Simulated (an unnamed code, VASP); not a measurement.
# TaS2: VASP beside the unnamed code, part 2 of 2

Wanted: the spread between two codes on one cell, functional and k mesh. The cell is taken from a series of runs on this material, whose earlier steps may have relaxed, scaled, displaced or heated it; both programs get it as it stands.

VASP 6.6.1 and the unnamed code.

So far: Set-up; VASP: relaxation of cell and atoms, PBEsol with D3(BJ).

## 3. The unnamed code: relaxation of cell and atoms, PBEsol with D3(BJ)

Level of this step: the unnamed code beside VASP: Kohn-Sham DFT, plane waves, PBEsol with D3(BJ) (unnamed code).

The unnamed code runs on its PAW soft_1 files.

The same cell, functional, mesh and smearing now go to the unnamed code, which takes its cutoff from its data sets.

File input.yaml:

```yaml
crystal:
  lattice:
    - [1.6287151484, 0.9403391294, 5.7478271774]
    - [-1.6287151484, 0.9403391294, 5.7478271774]
    - [0.0, -1.8806782588, 5.7478271774]
  atoms:
    - { symbol: Ta, position: [0.8334028864, 0.8334028864, 0.8334028864] }
    - { symbol: S, position: [0.4091785421, 0.4091785421, 0.4091785421] }
    - { symbol: S, position: [0.5904185715, 0.5904185715, 0.5904185715] }
kpoints:
  mp_grid: { grid: [18, 18, 18] }
hamiltonian:
  xc: pbesol
  dispersion: d3bj
  pseudopotentials: { kind: paw, paw: { folder: soft_1 }, xc_functional: pbe }
scf:
  occupations: { method: gaussian, width: 0.1 }
output:
  forces: true
  stress: true
  eigenvalues: true
  write_density: true
  write_potential: true
  elf: true
  volumetric_format: npy
relax:
  adjacent_minimum: "off"
  f_tol: 0.005
  max_steps: 80
  cell: { stress_tol: 0.05 }
```

Run with:

```
> dft run input.yaml --threads 8 --pin off --max-ram 15360MiB --backend cpu --events-out ev --progress --plain --runs-dir out
```

Numbers of over 12 decimals in the logs are rounded to 6 here.

What it wrote:

```text
basis.fft_grid_basis auto: the FFT boxes are laid along the combinations [[1, -1, 0], [0, 1, 0], [0, -1, 1]] of the cell's own vectors, 3.257, 6.048 and 3.257 Å long. The dense box has 24×45×24 points. Along the cell's own vectors, as sized, it would have 45×45×45, 3.52 times as many. Of the 6 symmetry operations that the crystal satisfies within crystal.symmetry.tolerance (time reversal apart; of a slab, those that  [...]
Engine: dft, x86_64-unknown-linux-gnu
Pseudopotentials: kind: paw
Pseudopotential: Ta, paw, valence charge 13, recommended cutoff 420 eV (normal), soft_1/Ta.paw
Pseudopotential: S, paw, valence charge 6, recommended cutoff 420 eV (normal), soft_1/S.paw
Functional definition: PBEsol
  exchange = pbesol_x
  correlation = pbesol_c
Crystal: 3 atoms, lattice volume = 52.818 Å³
Basis set: ecut = 420 eV, 1051 PW (Γ), FFT grids on a1−a2, a2, −a2+a3, exchange–correlation on 48×90×48 points (8 copies of the dense FFT grid, shifted against one another)
Bands: 17, of which v1, the nominal top of the filled ones, is band 13 counted from 1 (12 counted from 0)
Symmetry: 6 space group operations
Space group: R3m (ITA 160), of the structure as read, at distance tolerance 3.8e-5 Å
k-points: 580 of 5832 (time reversal used)
Non-local potential: Ta, projectors of the file, l = 0: 3, l = 1: 2, l = 2: 2, l = 3: 1
Non-local potential: S, projectors of the file, l = 0: 2, l = 1: 2, l = 2: 1
PAW form: soft (Blöchl's): semilocal exchange-correlation on the pseudo side does not see the compensation charge
PAW frozen core: Ta, regenerated for the run's functional, and the local potential with it (the file was generated under x = pbe(κ = 0.804, μ = 0.219515), c = pbe(β = 0.066725))
PAW frozen core: S, regenerated for the run's functional, and the local potential with it (the file was generated under x = pbe(κ = 0.804, μ = 0.219515), c = pbe(β = 0.066725))
PAW one-centre angular grid: Ta, 590 points (default); XC on 64 Gauss nodes
PAW one-centre angular grid: S, 110 points (default); XC on 64 Gauss nodes
Initial density: superposition of atomic densities (chi_scale 0.1, normalization cell, long waves kept (reshape's long-wave potential 0.07 eV rms))
Initial wavefunctions: pseudopotential atomic-orbital guess
Functional: x = pbesol(κ = 0.804, μ = 0.123457), c = pbesol(β = 0.046)
SCF iter   1: F=—  HF=-11583.814875 eV  |F-HF|=—  |Δ(HF+E_count)|=         —  Δρ=7.42e-2  dr2=1.26e1  ethr=3.10e-3  ⟨swp⟩=6.1  Hψ=59894  notcnv=0
preconditioner: auto → Kerker (q_TF=auto, 2.409 Å⁻¹)  [metal: Δε(μ)=0.002 eV  Ē_g=8.625 eV  σ=0.100 eV  W_gap=0.01  n_scr=16 (ndim 8)  ℏωp=21.1 eV  f_vac=0.000  D(μ)=2.82/eV (n_scr^D=28)]
SCF iter   2: F=—  HF=-11582.562589 eV  |F-HF|=—  |Δ(HF+E_count)|=    1.25e0  Δρ=4.23e-2  dr2=4.81e0  ethr=3.10e-3  ⟨swp⟩=3.0  Hψ=18770  notcnv=0  defer=127
SCF iter   3: F=—  HF=-11581.760346 eV  |F-HF|=—  |Δ(HF+E_count)|=   8.02e-1  Δρ=9.00e-3  dr2=1.32e-1  ethr=3.10e-3  ⟨swp⟩=3.3  Hψ=18329  notcnv=0  defer=126
SCF iter   4: F=—  HF=-11581.736585 eV  |F-HF|=—  |Δ(HF+E_count)|=   2.38e-2  Δρ=2.60e-3  dr2=4.69e-3  ethr=5.27e-4  ⟨swp⟩=2.4  Hψ=18879  notcnv=0  defer=100
SCF iter   5: F=—  HF=-11581.737120 eV  |F-HF|=—  |Δ(HF+E_count)|=   5.35e-4  Δρ=9.45e-4  dr2=7.17e-4  ethr=1.87e-5  ⟨swp⟩=2.3  Hψ=13917  notcnv=0  defer=100
SCF iter   6: F=—  HF=-11581.737366 eV  |F-HF|=—  |Δ(HF+E_count)|=   2.46e-4  Δρ=1.99e-4  dr2=2.93e-5  ethr=2.87e-6  ⟨swp⟩=2.0  Hψ=14332  notcnv=0  defer=100
SCF iter   7: F=—  HF=-11581.737376 eV  |F-HF|=—  |Δ(HF+E_count)|=   9.63e-6  Δρ=3.98e-5  dr2=9.75e-7  ethr=1.17e-7  ⟨swp⟩=2.1  Hψ=14372  notcnv=0  defer=101
SCF iter   8: F=—  HF=-11581.737376 eV  |F-HF|=—  |Δ(HF+E_count)|=   7.81e-7  Δρ=1.15e-5  dr2=1.04e-7  ethr=4.00e-10  ⟨swp⟩=14.1  Hψ=87699  notcnv=0
SCF iter   9: F=-11581.737376 eV  HF=-11581.737376 eV  |F-HF|=9.86e-10  |Δ(HF+E_count)|=   2.51e-8  Δρ=2.53e-6  dr2=4.13e-9  ethr=4.00e-10  ⟨swp⟩=9.1  Hψ=61359  notcnv=0
SCF 1 converged in 9 iterations: F = -11581.737376 eV  dr2 = 4.13e-9
  greatest PAW one-centre occupation: 0.999 electrons in one spin orbital (limit 2), on the Ta atom at site 0 (counted from 0), in its partial waves of l = 0
relax step   1: F+E_penalty+E_count = -11581.73737639 eV  Δ(F+E_penalty+E_count) = +0.000e0 eV  max|allowed force component| = 1.930e-3 eV/Å  Δτ_max = 0.0000 Å  P = -0.006 GPa  Ω = 52.818 Å³  (9 SCF iters, dr2 threshold 1.00e-7 eV, accepted)
Initial density: handed on by an earlier stage of this run
Initial wavefunctions: pseudopotential atomic-orbital guess (no wavefunctions were taken with the density)
iter 1 solved again at ethr=1.56e-6 eV; its pass at ethr=3.10e-3 eV (dr2=3.89e-4 eV) is discarded
SCF iter   1: F=—  HF=-11581.737376 eV  |F-HF|=—  |Δ(HF+E_count)|=         —  Δρ=6.11e-6  dr2=2.85e-8  ethr=1.56e-6  ⟨swp⟩=3.0  Hψ=86785  notcnv=0
eigensolver tolerance schedule: the retry pair's looser diagonalisation over-reported the residual by 13663.11 of it (diagonalisation noise at an unbounded share of the residual, at the tolerance the schedule requests for it); recorded, not acted on — ethr = c·dr2/N_el stays at c = 1.0e-1
preconditioner: auto → Kerker (q_TF=auto, 2.409 Å⁻¹)  [metal: Δε(μ)=0.004 eV  Ē_g=9.037 eV  σ=0.100 eV  W_gap=0.02  n_scr=16 (ndim 8)  ℏωp=21.1 eV  f_vac=0.001  D(μ)=2.29/eV (n_scr^D=22)]
SCF iter   2: F=—  HF=-11581.737376 eV  |F-HF|=—  |Δ(HF+E_count)|=   1.41e-7  Δρ=2.93e-6  dr2=5.07e-9  ethr=1.14e-10  ⟨swp⟩=4.0  Hψ=24273  notcnv=0
SCF iter   3: F=—  HF=-11581.737376 eV  |F-HF|=—  |Δ(HF+E_count)|=  5.24e-10  Δρ=1.98e-6  dr2=2.48e-9  ethr=2.03e-11  ⟨swp⟩=1.1  Hψ=10000  notcnv=0
SCF iter   4: F=—  HF=-11581.737376 eV  |F-HF|=—  |Δ(HF+E_count)|=  1.11e-10  Δρ=8.09e-7  dr2=4.70e-10  ethr=9.91e-12  ⟨swp⟩=2.1  Hψ=14924  notcnv=0
SCF iter   5: F=—  HF=-11581.737376 eV  |F-HF|=—  |Δ(HF+E_count)|=  8.00e-11  Δρ=4.09e-7  dr2=1.10e-10  ethr=1.88e-12  ⟨swp⟩=2.1  Hψ=12301  notcnv=0
SCF iter   6: F=-11581.737376 eV  HF=-11581.737376 eV  |F-HF|=2.36e-11  |Δ(HF+E_count)|=  2.55e-11  Δρ=1.83e-7  dr2=2.63e-11  ethr=1.00e-12  ⟨swp⟩=7.3  Hψ=48412  notcnv=0
SCF 2 converged in 6 iterations: F = -11581.737376 eV  dr2 = 2.63e-11
relax step   2: F+E_penalty+E_count = -11581.73737639 eV  Δ(F+E_penalty+E_count) = -1.104e-9 eV  max|allowed force component| = 1.942e-3 eV/Å  Δτ_max = 0.0000 Å  P = -0.006 GPa  Ω = 52.818 Å³  stress off target by 1.73e-2 GPa  SCF on the basis re-selected at this cell (its energy is not comparable with the rows above)  (6 SCF iters)
basis re-selected at this cell: Δ(F+E_penalty+E_count) = -1.104e-9 eV, ΔP = +0.000 GPa vs the last step (what re-selecting the basis moved, of the pressure what is left beyond the Pulay correction that the steps carried, after the strain that the cell walked since its last selection, with what the two solves' SCF thresholds leave and, on support functions, any second-order correction that the steps lacked; it is no m [...]
SCF converged after 6 iterations
Free energy (F): -11581.737376 eV
Harris-Foulkes:  -11581.737376 eV  (|F-HF|=2.36e-11)
Internal energy: -11581.725949 eV  (E = F + TS)
E sigma→0 (E₀):  -11581.731663 eV
Entropy (-TS):   -0.011428 eV (-3.809 meV/atom)
Fermi energy:    10.934498 eV
--- Per-component energies (eV) ---
  E_band       = -156.984211
  E_kinetic    = 607.061085
  E_local      = -1254.662254  (includes V_loc(G=0)·N_el)
  E_nonlocal   = 61.216832
  E_hartree    = 477.393448
  E_xc         = -496.324336
  E_vxc        = -400.620467  (∫ρ·V_xc dr)
  E_paw        = -9366.176754  (= ΣΔE_a)
  E_vpaw       = -124.766473  (= ΣTr[D̂ρ^β])
  E_aug_tail   = 0.000100  (compensation charges beyond the density's cutoff)
  E_ewald      = -1609.342087
  E_disp       = -1.229595  (pairwise vdW)
  E_core_change = 0.337612  (= ΣΔE_core)
  E_smearing   = -0.011428  (= −TS)
  E_closure    = -0.000000  (closes the sum)
  Σ components = -11581.737376   (vs F -11581.737376, Δ=0.00e0)
--- Forces (eV/Å), atoms counted from 1 ---
  atom   1  Ta     0.00000000     0.00000000    -0.00046194
  atom   2  S     -0.00000000    -0.00000000    -0.00147910
  atom   3  S      0.00000000     0.00000000     0.00194192
  max |Σ_I F_I| component: 8.80e-7 eV/Å
--- Stress (GPa, compression-positive) ---
       -0.000078       0.000000       0.000000
        0.000000      -0.000078      -0.000000
        0.000000       0.000000      -0.017322
  P = ⅓ Tr σ = -0.0058 GPa (-0.058 kbar)
--- Band table (eV; the first three rows and the last of 580) ---
  k-point 0: bands = [... 9 lower, 9.6659, 9.6659, 11.1799, 11.4594, 14.2145, 14.2145, 14.6351, 14.6351]
  k-point 1: bands = [... 9 lower, 9.5253, 9.5813, 11.1099, 11.4921, 14.2216, 14.3036, 14.5057, 14.6223]
  k-point 2: bands = [... 9 lower, 9.1590, 9.3588, 10.9492, 11.4809, 14.0943, 14.4356, 14.4419, 14.6874]
  k-point 579: bands = [... 9 lower, 8.5142, 9.8005, 9.8005, 12.7489, 14.2083, 14.2083, 14.5010, 14.5010]
--- Relaxed structure (1 steps of the walk, 1 accepted, 1 SCFs on fresh bases) ---
  F+E_penalty+E_count = -11581.73737639 eV   max|allowed force component| = 1.942e-3 eV/Å   (the final SCF, on the basis selected at the relaxed cell)
  cell:  # Å, volume = 52.8183 Å³
    - [1.628715, 0.940339, 5.7478271774]
    - [-1.628715, 0.940339, 5.7478271774]
    - [0.0, -1.880678, 5.7478271774]
  atoms:
    - { symbol: Ta, position: [0.833403, 0.833403, 0.8334028864] }
    - { symbol: S, position: [0.4091785421, 0.4091785421, 0.4091785421] }
    - { symbol: S, position: [0.590419, 0.590419, 0.5904185715] }
```

Elapsed: 21 s, on 8 threads of Intel Xeon at 2.70GHz, shared host; peak memory 0.95 GiB.

## 4. Comparison

Known differences besides the potentials themselves: the data sets hold 25 valence electrons in the unnamed code (on its PAW soft_1 files) and 23 in VASP; the cutoff is 420 eV in the unnamed code and 500 eV in VASP; the unnamed code makes its cores anew for this functional, VASP keeps those of its PBE data sets; the unnamed code adds a Pulay correction to the stress that steers its cell, VASP none. Total energies have different zeros and are not compared.

The two programs side by side:

| quantity | unnamed code | VASP | difference |
| --- | --- | --- | --- |
| volume (Å³) | 52.82 | 52.86 | -0.07 % |
| edge a after relaxation, in the typed setting (Å) | 6.048 | 6.050 | -0.03 % |

## 5. What came out

```yaml
difference_in_volume_relaxation_of_cell_and_atoms_pbesol_with_d3_bj: -0.071 %
```

What this shows: The difference in volume is -0.071 % (relaxation of cell and atoms, PBEsol with D3(BJ)), within the 1.2 % picked in this series as the mark of a large difference, as far as the stopping tolerances let one tell. The data sets hold unlike numbers of valence electrons (25 in the unnamed code and 23 in VASP), so part of the differences may come from the potentials. Such differences can come from data sets, numerical settings and the points named under the comparisons, not from the functional's error against experiment.

[Lines on the potential files, build, host, timing and source positions are cut from VASP's logs without a mark.]

[Logs are printed without paths, hosts, clocks, repeated set-up lines and the standing remarks that a program may print on its own settings, such as how far it seeks lower states.]

[Hosts, paths, dates, database ids (printed as entryN), source tags and the programs' standing remarks are cut or masked in the printed files.]

[VASP runs that did not converge can be left out without a line of their own.]
